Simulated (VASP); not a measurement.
# SrGaSnH (P3m1) in VASP: single point with r2SCAN

Aim: the single point of SrGaSnH with r2SCAN.

Program: VASP 6.6.1. These are calculated values, not measurements. Logs are shortened: lines on timing, memory, paths and dates and some standing lists are left out, and cuts for length are marked.

**1. The cell of the first run**

Symmetry: P3m1, No. 156, trigonal system. The conventional cell has a = 4.483 Å, b = 4.483 Å, c = 5.191 Å, α = 90.00°, β = 90.00°, γ = 120.00°. Within 3.5 Å of Sr (site symmetry 3m) lie 3 H at 2.61 Å and 3 Ga at 3.32 Å and 3 Sn at 3.49 Å. Ga (site symmetry 3m) has 1 H at 1.74 Å within 2.3 Å. Sn (site symmetry 3m) has 3 Ga at 2.70 Å and 6 Sr at 3.49 to 3.85 Å and 6 H at 3.61 to 3.72 Å within 3.9 Å. H (site symmetry 3m) has 1 Ga at 1.74 Å within 2.3 Å.

**2. Single point, r2SCAN**

The input, POSCAR:

```
SrGaSnH
1.0
    4.4829020427      0.0000000000      0.0000000000
   -2.2414510213      3.8823070516      0.0000000000
    0.0000000000      0.0000000000      5.1912000000
Sr Ga Sn H
1 1 1 1
Direct
    0.0000000000      0.0000000000      0.0000000000
    0.6666666667      0.3333333333      0.6006000000
    0.3333333333      0.6666666667      0.4521000000
    0.6666666667      0.3333333333      0.9366000000
```

The input, INCAR.step1:

```
SYSTEM = SrGaSnH
PREC     = Accurate       ! precision mode
ENCUT    = 550            ! plane-wave cutoff, eV
ISMEAR   = 0              ! smearing method
SIGMA    = 0.1            ! smearing width, eV
LREAL    = .False.        ! projectors in reciprocal space
LASPH    = .True.         ! aspherical terms in the spheres
NELM     = 120            ! most SCF steps
NBANDS   = 27             ! bands
GGA      = PE             ! functional
ALGO     = Normal         ! electronic algorithm
EDIFF    = 1E-5           ! SCF threshold, eV
LWAVE    = .True.         ! write WAVECAR
LCHARG   = .False.        ! write CHGCAR
GGA_COMPAT= .False.
```

The input, INCAR.step2:

```
SYSTEM = SrGaSnH
PREC     = Accurate       ! precision mode
ENCUT    = 550            ! plane-wave cutoff, eV
EDIFF    = 1E-6           ! SCF threshold, eV
ISMEAR   = 0              ! smearing method
SIGMA    = 0.1            ! smearing width, eV
LREAL    = .False.        ! projectors in reciprocal space
LASPH    = .True.         ! aspherical terms in the spheres
NELM     = 120            ! most SCF steps
ALGO     = Normal         ! electronic algorithm
ISIF     = 2              ! what is computed and relaxed
LWAVE    = .False.        ! write WAVECAR
LCHARG   = .True.         ! write CHGCAR
METAGGA  = R2SCAN         ! meta-GGA
LMIXTAU  = .True.       
LELF     = .True.         ! ELF
LVHAR    = .True.       
NBANDS   = 27             ! bands
ISTART   = 1            
GGA_COMPAT= .False.
```

The input, KPOINTS:

```
Automatic mesh
0
Gamma
  6 6 4
  0 0 0
```

Potentials or basis: VASP PAW PBE potentials, release 64 (Sr_sv, Ga_d, Sn_d, H).

On the command line:

```bash
$ cat potpaw_PBE.64/Sr_sv/POTCAR potpaw_PBE.64/Ga_d/POTCAR potpaw_PBE.64/Sn_d/POTCAR potpaw_PBE.64/H/POTCAR > POTCAR
$ cp INCAR.step1 INCAR
$ mpirun -np 1 vasp_std > vasp.out
$ cp INCAR.step2 INCAR
$ mpirun -np 1 vasp_std > vasp.out
```

OUTCAR:

```text
SYSTEM = SrGaSnH
   PREC = Accurate
   ENCUT = 550
   EDIFF = 1E-6
   ISMEAR = 0
   LREAL = .False.
   LASPH = .True.
   NELM = 120
   ISIF = 2
   METAGGA = R2SCAN
   ISTART = 1

 ion  position               nearest neighbor table
   1  0.000  0.000  0.000-   4 2.61   4 2.61   4 2.61   2 3.32   2 3.32   2 3.32   3 3.49   3 3.49
                             3 3.49   3 3.85   3 3.85   3 3.85
   2  0.667  0.333  0.601-   4 1.74   3 2.70   3 2.70   3 2.70   1 3.32   1 3.32   1 3.32
   3  0.333  0.667  0.452-   2 2.70   2 2.70   2 2.70   1 3.49   1 3.49   1 3.49   1 3.85   1 3.85
                             1 3.85
   4  0.667  0.333  0.937-   2 1.74   1 2.61   1 2.61   1 2.61

  LATTYP: Found a hexagonal cell.
 ALAT       =     4.4829020427
 C/A-ratio  =     1.1579998739

  Lattice vectors:

 A1 = (   4.4829020427,   0.0000000000,   0.0000000000)
 A2 = (  -2.2414510213,   3.8823070516,   0.0000000000)
 A3 = (   0.0000000000,   0.0000000000,   5.1912000000)

Analysis of symmetry for initial positions (statically):
=====================================================================
 Subroutine PRICEL returns:
 Original cell was already a primitive cell.

 Routine SETGRP: Setting up the symmetry group for a
 hexagonal supercell.

 Subroutine GETGRP returns: Found  6 space group operations
 (whereof  6 operations were pure point group operations)
 out of a pool of 24 trial point group operations.

The static configuration has the point symmetry C_3v.

Analysis of symmetry for dynamics (positions and initial velocities):
=====================================================================
 Subroutine PRICEL returns:
 Original cell was already a primitive cell.

 Routine SETGRP: Setting up the symmetry group for a
 hexagonal supercell.

 Subroutine GETGRP returns: Found  6 space group operations
 (whereof  6 operations were pure point group operations)
 out of a pool of 24 trial point group operations.

The dynamic configuration has the point symmetry C_3v.

 Subroutine INISYM returns: Found  6 space group operations
 (whereof  6 operations are pure point group operations),
 and found     1 'primitive' translations

----------------------------------------------------------------------------------------

                                     Primitive cell

  volume of cell :      90.3477

  direct lattice vectors                    reciprocal lattice vectors
     4.482902043  0.000000000  0.000000000     0.223069786  0.128789401  0.000000000
    -2.241451021  3.882307052  0.000000000     0.000000000  0.257578802  0.000000000
     0.000000000  0.000000000  5.191200000     0.000000000  0.000000000  0.192633688

  length of vectors
     4.482902043  4.482902043  5.191200000     0.257578802  0.257578802  0.192633688

  position of ions in fractional coordinates (direct lattice)
     0.000000000  0.000000000  0.000000000
     0.666666667  0.333333333  0.600600000
     0.333333333  0.666666667  0.452100000
     0.666666667  0.333333333  0.936600000

  ion indices of the primitive-cell ions
   primitive index   ion index
                 1           1
                 2           2
                 3           3
                 4           4

----------------------------------------------------------------------------------------

 KPOINTS: Automatic mesh

Automatic generation of k-mesh.
 Grid dimensions read from file:
 generate k-points for:    6    6    4

 Generating k-lattice:

  Cartesian coordinates                     Fractional coordinates (reciprocal lattice)
     0.037178298  0.021464900  0.000000000     0.166666667  0.000000000  0.000000000
     0.000000000  0.042929800  0.000000000     0.000000000  0.166666667  0.000000000
     0.000000000  0.000000000  0.048158422     0.000000000  0.000000000  0.250000000

  Length of vectors
     0.042929800  0.042929800  0.048158422

  Shift w.r.t. Gamma in fractional coordinates (k-lattice)
     0.000000000  0.000000000  0.000000000

 Subroutine IBZKPT returns following result:
 ===========================================

 Found     24 irreducible k-points:

 Following reciprocal coordinates:
            Coordinates               Weight
  0.000000  0.000000  0.000000      1.000000
  0.166667  0.000000  0.000000      6.000000
  0.333333  0.000000  0.000000      6.000000
  0.500000 -0.000000  0.000000      3.000000
  0.166667  0.166667  0.000000      6.000000
  0.333333  0.166667  0.000000     12.000000
[... 16 lines left out ...]
  0.333333  0.166667  0.500000     12.000000
  0.333333  0.333333  0.500000      2.000000
   k-points           NKPTS =     24   k-points in BZ     NKDIM =     24   number of bands    NBANDS=     27
   number of dos      NEDOS =    301   number of ions     NIONS =      4
   total plane-waves  NPLWV =  51840
   dimension x,y,z NGX =    36 NGY =   36 NGZ =   40
   dimension x,y,z NGXF=    72 NGYF=   72 NGZF=   80
   ions per type =               1   1   1   1
   NGX,Y,Z   is equivalent  to a cutoff of  13.35, 13.35, 12.81 a.u.
   NGXF,Y,Z  is equivalent  to a cutoff of  26.70, 26.70, 25.62 a.u.
 SYSTEM =  SrGaSnH
   PREC   = accura    normal or accurate (medium, high low for compatibility)
   ISTART =      1    job   : 0-new  1-cont  2-samecut
   ICHARG =      0    charge: 1-file 2-atom 10-const
   ISPIN  =      1    spin polarized calculation?
   LNONCOLLINEAR =      F non collinear calculations
   LSORBIT =      F    spin-orbit coupling
   LASPH  =      T    aspherical Exc in radial PAW
   ENCUT  =  550.0 eV  40.42 Ry    6.36 a.u.   8.57  8.57  9.93*2*pi/ulx,y,z
   NELM   =    120;   NELMIN=  2; NELMDL=  0     # of ELM steps
   EDIFF  = 0.1E-05   stopping-criterion for ELM
   LREAL  =      F    real-space projection
   EDIFFG = 0.1E-04   stopping-criterion for IOM
   NSW    =      0    number of steps for IOM
   IBRION =     -1    ionic relax: 0-MD 1-quasi-New 2-CG
   NFREE  =      0    steps in history (QN), initial steepest desc. (CG)
   ISIF   =      2    stress and relaxation
   ISYM   =      2    0-nonsym 1-usesym 2-fastsym
   POTIM  = 0.5000    time-step for ionic-motion
   TEBEG  =    0.0;   TEEND  =   0.0 temperature during run
   PSTRESS=    0.0 pullay stress
   NELECT =      38.0000    total number of electrons
   NUPDOWN=      -1.0000    fix difference up-down
   EMIN   =  10.00;   EMAX   =-10.00  energy-range for DOS
   EFERMI =   0.00;   METHOD = LEGACY
   ISMEAR =     0;   SIGMA  =   0.10  broadening in eV -4-tet -1-fermi 0-gaus
   EFERMI_NEDOS =   21; number of points for ismear=-14 and -15
   IALGO  =     38    algorithm
   IMIX   =      4    mixing-type and parameters
     AMIX     =   0.40;   BMIX     =  1.00
     AMIX_MAG =   1.60;   BMIX_MAG =  1.00
  volume/ion in A,a.u.               =      22.59       152.42
  Fermi-wavevector in a.u.,A,eV,Ry     =   1.226583  2.317906 20.470057  1.504507
  Thomas-Fermi vector in A             =   2.361579
   LORBIT       =      0    0 simple, 1 ext, 2 COOP (PROOUT), +10 PAW based schemes
   METAGGA = R2SCAN    functional components
   LHFCALC =     F    Hartree Fock is set to
   AEXX    =    0.0000 exact exchange contribution
   IVDW    =     0    specifies the selected vdW correction
   LEPSILON=     F    determine dielectric tensor
   LRPA    =     F    only Hartree local field effects (RPA)
 non-spin polarized calculation
 Gauss-broadening in eV      SIGMA  =   0.10
  energy-cutoff  :      550.00
  volume of cell :       90.35
 maximum number of plane-waves:      2672
 NGX is ok and might be reduce to    36
   NGX = 17   NGY = 17   NGZ = 19

 number of electron      38.0000003 magnetization

 Free energy of the ion-electron system (eV)
  ---------------------------------------------------
  ext. energy  EPLUGINS =         0.00000000
  ---------------------------------------------------
  free energy    TOTEN  =       -56.95544641 eV

  energy without entropy =      -56.95544641  energy(sigma->0) =      -56.95544641

 E-fermi :   4.8603     XC(G=0): -10.0573

 val. band max:        4.4887267583   @ k =   0.0000   0.0000   0.5000
 cond. band min:       5.2417531761   @ k =   0.3333   0.3333   0.0000
 fundamental gap:      0.7530264178
 Fermi energy:         4.8602873390

 k-point     1 :       0.0000    0.0000    0.0000
  band No.  band energies     occupation
      1     -32.8438      2.00000
      2     -17.0953      2.00000
      3     -17.0953      2.00000
      4     -17.0148      2.00000
      5     -17.0148      2.00000
      6     -17.0025      2.00000
[... 19 lines left out ...]
     26       8.9421      0.00000
     27       8.9421      0.00000

 k-point     2 :       0.1667    0.0000    0.0000
  band No.  band energies     occupation
      1     -32.8424      2.00000
      2     -17.0963      2.00000
      3     -17.0927      2.00000
      4     -17.0165      2.00000
      5     -17.0146      2.00000
      6     -17.0009      2.00000
[... 19 lines left out ...]
     26       9.6878      0.00000
     27       9.9204      0.00000

 k-point     3 :       0.3333    0.0000    0.0000
  band No.  band energies     occupation
      1     -32.8396      2.00000
      2     -17.0982      2.00000
      3     -17.0874      2.00000
      4     -17.0198      2.00000
      5     -17.0142      2.00000
      6     -16.9977      2.00000
[... 19 lines left out ...]
     26      10.8438      0.00000
     27      11.1242      0.00000

 k-point     4 :       0.5000   -0.0000    0.0000
  band No.  band energies     occupation
      1     -32.8381      2.00000
      2     -17.0991      2.00000
      3     -17.0848      2.00000
      4     -17.0214      2.00000
      5     -17.0139      2.00000
      6     -16.9960      2.00000
[... 19 lines left out ...]
     26      11.9048      0.00000
     27      12.0294      0.00000

 k-point     5 :       0.1667    0.1667    0.0000
  band No.  band energies     occupation
      1     -32.8403      2.00000
      2     -17.0967      2.00000
      3     -17.0896      2.00000
      4     -17.0185      2.00000
      5     -17.0147      2.00000
      6     -16.9985      2.00000
[... 19 lines left out ...]
     26       9.8835      0.00000
     27      10.8213      0.00000

 k-point     6 :       0.3333    0.1667    0.0000
  band No.  band energies     occupation
      1     -32.8381      2.00000
      2     -17.0966      2.00000
      3     -17.0872      2.00000
      4     -17.0202      2.00000
      5     -17.0151      2.00000
      6     -16.9962      2.00000
[... 444 lines left out ...]
      1     -32.8378      2.00000
      2     -17.0997      2.00000
      3     -17.0849      2.00000
      4     -17.0194      2.00000
      5     -17.0159      2.00000
      6     -16.9938      2.00000
[... 19 lines left out ...]
     26      10.2131      0.00000
     27      10.3765      0.00000

 k-point    22 :       0.1667    0.1667    0.5000
  band No.  band energies     occupation
      1     -32.8399      2.00000
      2     -17.0967      2.00000
      3     -17.0897      2.00000
      4     -17.0181      2.00000
      5     -17.0160      2.00000
      6     -16.9965      2.00000
[... 19 lines left out ...]
     26      10.2947      0.00000
     27      10.7205      0.00000

 k-point    23 :       0.3333    0.1667    0.5000
  band No.  band energies     occupation
      1     -32.8378      2.00000
      2     -17.0970      2.00000
      3     -17.0875      2.00000
      4     -17.0194      2.00000
      5     -17.0159      2.00000
      6     -16.9939      2.00000
[... 19 lines left out ...]
     26      10.2718      0.00000
     27      10.7470      0.00000

 k-point    24 :       0.3333    0.3333    0.5000
  band No.  band energies     occupation
      1     -32.8371      2.00000
      2     -17.0922      2.00000
      3     -17.0918      2.00000
      4     -17.0199      2.00000
      5     -17.0158      2.00000
      6     -16.9932      2.00000
[... 19 lines left out ...]
     26      10.8849      0.00000
     27      11.2653      0.00000

------------------------ aborting loop because EDIFF is reached ----------------------------------------

  FORCE on cell =-STRESS in cart. coord.  units (eV):
  Direction    XX          YY          ZZ          XY          YZ          ZX
  --------------------------------------------------------------------------------------
  -------------------------------------------------------------------------------------
  Total       -0.6506948     -0.6506948     -0.6112405     -0.0000000      0.0000000     -0.0000000
  in kB      -11.5390756    -11.5390756    -10.8394144     -0.0000000      0.0000000     -0.0000000
  external PRESSURE =     -11.3058552 kB  Pullay stress =       0.0000000 kB

 VOLUME and BASIS-vectors are now :
 -----------------------------------------------------------------------------
  energy-cutoff  :      550.00
  volume of cell :       90.35
      direct lattice vectors                 reciprocal lattice vectors
     4.482902043  0.000000000  0.000000000     0.223069786  0.128789401  0.000000000
    -2.241451021  3.882307052  0.000000000     0.000000000  0.257578802  0.000000000
     0.000000000  0.000000000  5.191200000     0.000000000  0.000000000  0.192633688

 POSITION                                       TOTAL-FORCE (eV/Angst)
 -----------------------------------------------------------------------------------
      0.00000      0.00000      0.00000        -0.000000     -0.000000      0.000489
      2.24145      1.29410      3.11783        -0.000000      0.000000      0.037026
     -0.00000      2.58820      2.34694         0.000000      0.000000      0.122429
      2.24145      1.29410      4.86208        -0.000000      0.000000     -0.159944
 -----------------------------------------------------------------------------------
    total drift:                                0.000000     -0.000000     -0.001005

  FREE ENERGIE OF THE ION-ELECTRON SYSTEM (eV)
  ---------------------------------------------------
  free  energy   TOTEN  =       -56.9554464100 eV

  energy  without entropy=      -56.9554464084  energy(sigma->0) =      -56.95544641
```

Run time: 2.8 min. Hardware: 1 thread of Intel Xeon Platinum 8259CL at 2.50GHz (Skylake/Cascade Lake), shared host; peak memory 0.28 GiB.

Results:

```
Free energy            : -56.9554 eV
Pressure               : -1.1 GPa
Largest force          : 0.160 eV/Å
Band gap on the k mesh : 0.75 eV (least direct gap 0.76 eV)
```

Forces in eV/Å, atoms in the order of the input:
```
Sr   0.000  0.000  0.000
Ga   0.000  0.000  0.037
Sn   0.000  0.000  0.122
H    0.000  0.000 -0.160
```

Levels at points of the mesh, in eV from the valence-band top:
```tsv
k point	band 15	band 16	band 17	band 18	band 19	band 20	band 21	band 22	band 23	band 24
(0.00, 0.00, 0.00)	-10.18	-5.10	-1.96	-0.57	-0.57	0.93	3.14	3.14	3.82	4.12
(0.50, 0.00, 0.00)	-8.24	-7.07	-3.56	-1.63	-1.10	0.76	1.58	2.76	3.03	5.10
(0.00, 0.00, 0.50)	-9.66	-6.57	-0.38	0.00	0.00	0.76	1.61	1.61	2.90	2.90
(0.50, 0.00, 0.50)	-8.19	-6.67	-4.51	-1.93	-1.91	1.46	2.94	4.13	4.55	5.26
```

Caveat: the PAW data sets were made with another functional, which shifts forces and pressure a little; spin-orbit coupling is left out, which moves the levels of the heavy elements. A k mesh can miss the band edges.
